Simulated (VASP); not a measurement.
Here is a VASP 6.6.1 calculation.

The input INCAR:

```
  ALGO = Normal
  EDIFF = 1E-6
  ENCUT = 520
  GGA = RP
  ISIF = 2
  ISMEAR = 0
  ISPIN = 2
  LASPH = True
  LCHARG = True
  LELF = True
  LMAXMIX = 4
  LORBIT = 11
  LREAL = False
  LVHAR = True
  LWAVE = False
  MAGMOM = -3.24 -0.19 0 0
  NBANDS = 28
  NELECT = 31.9
  NELM = 150
  PREC = Accurate
  SIGMA = 0.1
```

File KPOINTS:

```
k-points
0
Gamma
  3 3 1
```

Contents of POSCAR:

```
CrNiSb2
1.0
    4.0271623489      0.0000000000      0.0000000000
   -2.0135811744      3.4876248993      0.0000000000
    0.0000000000      0.0000000000      5.4440780000
Cr Ni Sb
1 1 2
Direct
    0.0000000000      0.0000000000      0.0000000000
    0.0000000000      0.0000000000      0.5000000000
    0.3333333333      0.6666666667      0.2698480000
    0.6666666667      0.3333333333      0.7301520000
```

Potentials or basis: VASP PAW PBE potentials, release 64 (Cr_pv, Ni, Sb).

Command:

```sh
$ cat potpaw_PBE.64/Cr_pv/POTCAR potpaw_PBE.64/Ni/POTCAR potpaw_PBE.64/Sb/POTCAR > POTCAR
$ mpirun -np 1 vasp_std > vasp.out
```

Task: What does it give for the net moment?

Result: -3.23 μB per cell.

Task: What does it give for the largest force?

Result: 0.279 eV/Å.

Task: What does it give for the site moments?

Result: Cr -3.09; Ni -0.14; Sb +0.07 μB.

Forces in eV/Å, atoms in the order of the input:
```
Cr   0.000  0.000  0.000
Ni   0.000  0.000  0.000
Sb   0.000  0.000 -0.279
Sb   0.000  0.000  0.279
```

Caveat: the k mesh is coarse (spacing up to 1.15 Å⁻¹), so the values aren't converged; the cell carries a net charge on a neutralising background, which shifts energy and pressure; the PAW data sets were made with another functional, which shifts forces and pressure a little. The run has no spin-orbit coupling, so splittings on Sb are missing.

Run time: the RPBE single point behind this (4 atoms in its input) took 19 s of wall time on one MPI rank of Intel Xeon 6975P-C (Granite Rapids). The host was shared, so the time is rough.
